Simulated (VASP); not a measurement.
# LaP2Ru2 (I4/mmm) in VASP: notebook, part 2 of 2

VASP 6.6.1. The steps go on from the part before.

### Step 4. Single point, PBEsol

This run uses another cell than the first one, of 17.92 Å³/atom.

Input file INCAR:

```
PREC = Accurate ; ENCUT = 520
EDIFF = 1E-6 ; ISMEAR = 0
SIGMA = 0.1 ; LREAL = F
LASPH = T ; NELM = 100
ALGO = Normal ; ISIF = 2
LWAVE = F ; LCHARG = T
GGA = PS ; LELF = T
LVHAR = T ; NBANDS = 32
```

Input file KPOINTS:

```
regular mesh
0
Gamma
  9 9 9
```

Input file POSCAR:

```
LaP2Ru2
1.0
   -2.0194018099      2.0194018099      5.4938155755
    2.0194018099     -2.0194018099      5.4938155755
    2.0194018099      2.0194018099     -5.4938155755
La P Ru
1 2 2
Direct
    0.0000000000      0.0000000000      0.0000000000
    0.6450900000      0.6450900000      0.0000000000
    0.3549100000      0.3549100000      0.0000000000
    0.7500000000      0.2500000000      0.5000000000
    0.2500000000      0.7500000000      0.5000000000
```

Potentials or basis: VASP PAW PBE potentials, release 64 (La, P, Ru_pv).

Run with:

```console
$ cat potpaw_PBE.64/La/POTCAR potpaw_PBE.64/P/POTCAR potpaw_PBE.64/Ru_pv/POTCAR > POTCAR
$ mpirun -np 1 vasp_std > vasp.out
```

OUTCAR:

```text
PREC = Accurate
   ENCUT = 520
   EDIFF = 1E-6
   ISMEAR = 0
   LREAL = F
   LASPH = T
   NELM = 100
   ISIF = 2
   GGA = PS

 ion  position               nearest neighbor table
   1  0.000  0.000  0.000-   2 3.27   3 3.27   2 3.27   3 3.27   2 3.27   3 3.27   3 3.27   2 3.27
                             5 3.41   5 3.41   4 3.41   4 3.41   4 3.41   5 3.41   5 3.41   4 3.41
   2  0.645  0.645  0.000-   5 2.33   4 2.33   4 2.33   5 2.33   1 3.27   1 3.27   1 3.27   1 3.27

   3  0.355  0.355  0.000-   4 2.33   5 2.33   5 2.33   4 2.33   1 3.27   1 3.27   1 3.27   1 3.27

   4  0.750  0.250  0.500-   3 2.33   2 2.33   3 2.33   2 2.33   5 2.86   5 2.86   5 2.86   5 2.86
                             1 3.41   1 3.41   1 3.41   1 3.41
   5  0.250  0.750  0.500-   3 2.33   2 2.33   3 2.33   2 2.33   4 2.86   4 2.86   4 2.86   4 2.86
                             1 3.41   1 3.41   1 3.41   1 3.41

  LATTYP: Found a body centered tetragonal cell.
 ALAT       =     4.0388036198
 C/A-ratio  =     2.7205163175

  Lattice vectors:

 A1 = (  -2.0194018099,   2.0194018099,   5.4938155755)
 A2 = (   2.0194018099,  -2.0194018099,   5.4938155755)
 A3 = (   2.0194018099,   2.0194018099,  -5.4938155755)

Analysis of symmetry for initial positions (statically):
[... 178 lines left out ...]
  energy without entropy =      -42.57444003  energy(sigma->0) =      -42.58170684

 E-fermi :  10.2077     XC(G=0): -11.7422

 val. band max:       10.1912349665   @ k =  -0.1111  -0.2222   0.1111
 cond. band min:      10.2379050980   @ k =   0.2222   0.1111   0.1111
 fundamental gap:      0.0466701315
 Fermi energy:        10.2077487099

 k-point     1 :       0.0000    0.0000    0.0000
  band No.  band energies     occupation
      1     -32.7046      2.00000
      2     -32.7046      2.00000
      3     -32.4088      2.00000
      4     -32.4088      2.00000
      5     -32.3844      2.00000
      6     -32.3082      2.00000
[... 829 lines left out ...]
     31      12.4216      0.00000
     32      12.4384      0.00000

 [... further k-points ...]
[... 5 lines left out ...]
  --------------------------------------------------------------------------------------
  -------------------------------------------------------------------------------------
  Total       -2.8230315     -2.8230315     -2.6732239      0.0000000     -0.0000000      0.0000000
  in kB      -50.4715628    -50.4715628    -47.7932286      0.0000000     -0.0000000      0.0000000
  external PRESSURE =     -49.5787847 kB  Pullay stress =       0.0000000 kB

 VOLUME and BASIS-vectors are now :
 -----------------------------------------------------------------------------
  energy-cutoff  :      520.00
  volume of cell :       89.61
      direct lattice vectors                 reciprocal lattice vectors
    -2.019401810  2.019401810  5.493815576     0.000000000  0.247598075  0.091011428
     2.019401810 -2.019401810  5.493815576     0.247598075  0.000000000  0.091011428
     2.019401810  2.019401810 -5.493815576     0.247598075  0.247598075  0.000000000

 POSITION                                       TOTAL-FORCE (eV/Angst)
 -----------------------------------------------------------------------------------
      0.00000      0.00000      0.00000        -0.000000     -0.000000     -0.000000
      0.00000      0.00000      7.08801        -0.000000     -0.000000     -0.034313
      0.00000      0.00000      3.89962         0.000000      0.000000      0.034313
     -0.00000      2.01940      2.74691        -0.000000     -0.000000     -0.000000
      2.01940     -0.00000      2.74691        -0.000000     -0.000000      0.000000
 -----------------------------------------------------------------------------------
    total drift:                                0.000000     -0.000000      0.000000

  FREE ENERGIE OF THE ION-ELECTRON SYSTEM (eV)
  ---------------------------------------------------
  free  energy   TOTEN  =       -42.5889736392 eV

  energy  without entropy=      -42.5744400331  energy(sigma->0) =      -42.58170684
```

It took 4.8 min on 1 thread of AMD EPYC 9R45 (Zen 5), shared host; peak memory 0.46 GiB.

Results:

* Free energy: -42.5890 eV
* Pressure: -5.0 GPa
* Largest force: 0.034 eV/Å
* Band gap on the k mesh: zero (an odd number of electrons rules out a gap without spin polarisation)

Forces on the atoms (eV/Å):
```
La   0.000  0.000  0.000
P    0.000  0.000 -0.034
P    0.000  0.000  0.034
Ru   0.000  0.000  0.000
Ru   0.000  0.000  0.000
```

Stress tensor (GPa, compression positive):
```
-5.05  0.00  0.00
 0.00 -5.05  0.00
 0.00  0.00 -4.78
```

Caveat: the cell stands under tension; the PAW data sets were made with another functional, which shifts forces and pressure a little; spin-orbit coupling is left out, which moves the levels of the heavy elements.

### Step 5. Single point, PBEsol

This run uses another cell than the first one, of 18.46 Å³/atom.

Input file INCAR:

```
ALGO = Normal
EDIFF = 1E-7
ENCUT = 520
GGA = PS
ISIF = 2
ISMEAR = 0
LASPH = True
LCHARG = True
LELF = True
LREAL = False
LVHAR = True
LWAVE = False
NBANDS = 32
NELM = 60
PREC = Accurate
SIGMA = 0.1
```

Input file KPOINTS:

```
k-points
0
Gamma
  9 9 9
```

POSCAR, as its differences from that of step 4:

```diff
@@ -2,5 +2,5 @@
 1.0
-   -2.0194018099      2.0194018099      5.4938155755
-    2.0194018099     -2.0194018099      5.4938155755
-    2.0194018099      2.0194018099     -5.4938155755
+   -2.0392011295      2.0392011295      5.5476799474
+    2.0392011295     -2.0392011295      5.5476799474
+    2.0392011295      2.0392011295     -5.5476799474
 La P Ru
```

Run with:

```console
$ cat potpaw_PBE.64/La/POTCAR potpaw_PBE.64/P/POTCAR potpaw_PBE.64/Ru_pv/POTCAR > POTCAR
$ mpirun -np 1 vasp_std > vasp.out
```

It took 6.8 min on 1 thread of AMD EPYC 9R45 (Zen 5), shared host; peak memory 0.46 GiB.

Results (log left out):

```yaml
Free_energy: -42.4718 eV
Pressure: -9.2 GPa
Largest_force: 0.313 eV/Å
Band_gap_on_the_k_mesh: zero (an odd number of electrons rules out a gap without spin polarisation)
```

Forces in eV/Å, atoms in the order of the input:
```
La   0.000  0.000  0.000
P    0.000  0.000  0.313
P    0.000  0.000 -0.313
Ru   0.000  0.000  0.000
Ru   0.000  0.000  0.000
```

Stress tensor (GPa, compression positive):
```
-9.68  0.00  0.00
 0.00 -9.68  0.00
 0.00  0.00 -8.11
```

Levels at points of the mesh, in eV from the Fermi level:
```tsv
k point	band 23	band 24	band 25	band 26	band 27	band 28
(0.00, 0.00, 0.00)	-0.63	-0.63	-0.35	1.10	1.50	1.50
```

Caveat: the cell stands under tension; the PAW data sets were made with another functional, which shifts forces and pressure a little; spin-orbit coupling is left out, which moves the levels of the heavy elements.

### Step 6. Single point, PBEsol

This run uses another cell than the first one, of 18.99 Å³/atom.

Input file INCAR:

```
SYSTEM = LaP2Ru2
PREC = Accurate
ENCUT = 520
EDIFF = 1E-7
ISMEAR = 0
SIGMA = 0.1
LREAL = .FALSE.
LASPH = .TRUE.
NELM = 80
ALGO = Normal
ISIF = 2
LWAVE = .FALSE.
LCHARG = .TRUE.
GGA = PS
LELF = .TRUE.
LVHAR = .TRUE.
NBANDS = 32
```

Input file KPOINTS:

```
Automatic mesh
0
G
  9 9 9
  0 0 0
```

POSCAR, as its differences from that of step 5:

```diff
@@ -2,5 +2,5 @@
 1.0
-   -2.0392011295      2.0392011295      5.5476799474
-    2.0392011295     -2.0392011295      5.5476799474
-    2.0392011295      2.0392011295     -5.5476799474
+   -2.0586232615      2.0586232615      5.6005181746
+    2.0586232615     -2.0586232615      5.6005181746
+    2.0586232615      2.0586232615     -5.6005181746
 La P Ru
```

Potentials or basis: VASP PAW PBE potentials, release 64 (La, P, Ru_pv).

Run with:

```console
$ cat potpaw_PBE.64/La/POTCAR potpaw_PBE.64/P/POTCAR potpaw_PBE.64/Ru_pv/POTCAR > POTCAR
$ mpirun -np 1 vasp_std > vasp.out
```

It took 13 min on 1 thread of Intel Xeon 8259CL, shared host; peak memory 0.51 GiB.

The run converged. Its results:

```yaml
Free_energy: -42.2906 eV
Pressure: -12.7 GPa
Largest_force: 0.619 eV/Å
Band_gap_on_the_k_mesh: zero (an odd number of electrons rules out a gap without spin polarisation)
```

Forces on the atoms (eV/Å):
```
La   0.000  0.000  0.000
P    0.000  0.000  0.619
P    0.000  0.000 -0.619
Ru   0.000  0.000  0.000
Ru   0.000  0.000  0.000
```

Stress tensor (GPa, compression positive):
```
-13.56   0.00   0.00
  0.00 -13.56   0.00
  0.00   0.00 -10.90
```

Levels at points of the mesh, in eV from the Fermi level:
| k point | band 20 | band 21 | band 22 | band 23 | band 24 | band 25 | band 26 | band 27 | band 28 | band 29 |
| --- | --- | --- | --- | --- | --- | --- | --- | --- | --- | --- |
| (0.00, 0.00, 0.00) | -1.52 | -1.27 | -0.72 | -0.61 | -0.61 | -0.33 | 1.03 | 1.44 | 1.44 | 1.84 |

Caveat: the cell stands under tension; the PAW data sets were made with another functional, which shifts forces and pressure a little; spin-orbit coupling is left out, which moves the levels of the heavy elements.

### Step 7. The runs side by side

| cell | gap on the mesh (eV) | pressure (GPa) | largest force (eV/Å) |
| --- | --- | --- | --- |
| a = 6.067 Å, angles 141.9, 141.9, 54.9°, 5 atoms | none | 6.0 | 0.88 |
| a = 6.130 Å, angles 141.9, 141.9, 54.9°, 5 atoms | none | 0.0 | 0.43 |
| a = 6.192 Å, angles 141.9, 141.9, 54.9°, 5 atoms | none | -5.0 | 0.03 |
| a = 6.252 Å, angles 141.9, 141.9, 54.9°, 5 atoms | none | -9.2 | 0.31 |
| a = 6.312 Å, angles 141.9, 141.9, 54.9°, 5 atoms | none | -12.7 | 0.62 |

Alike in all rows: task single point; level PBEsol; potentials or basis VASP PAW PBE potentials, release 64 (La, P, Ru_pv); no spin polarisation; k mesh 9 × 9 × 9; cutoff (eV) 520; smearing gaussian 0.1 eV.

Caveats: the PAW data sets were made with another functional, which shifts forces and pressure a little; spin-orbit coupling is left out, which moves the levels of the heavy elements; the cell stands under tension (at least some runs); the cell stands under pressure (at least some runs).

Total energies depend on the potentials used, so only differences within one code and one set of settings carry meaning.
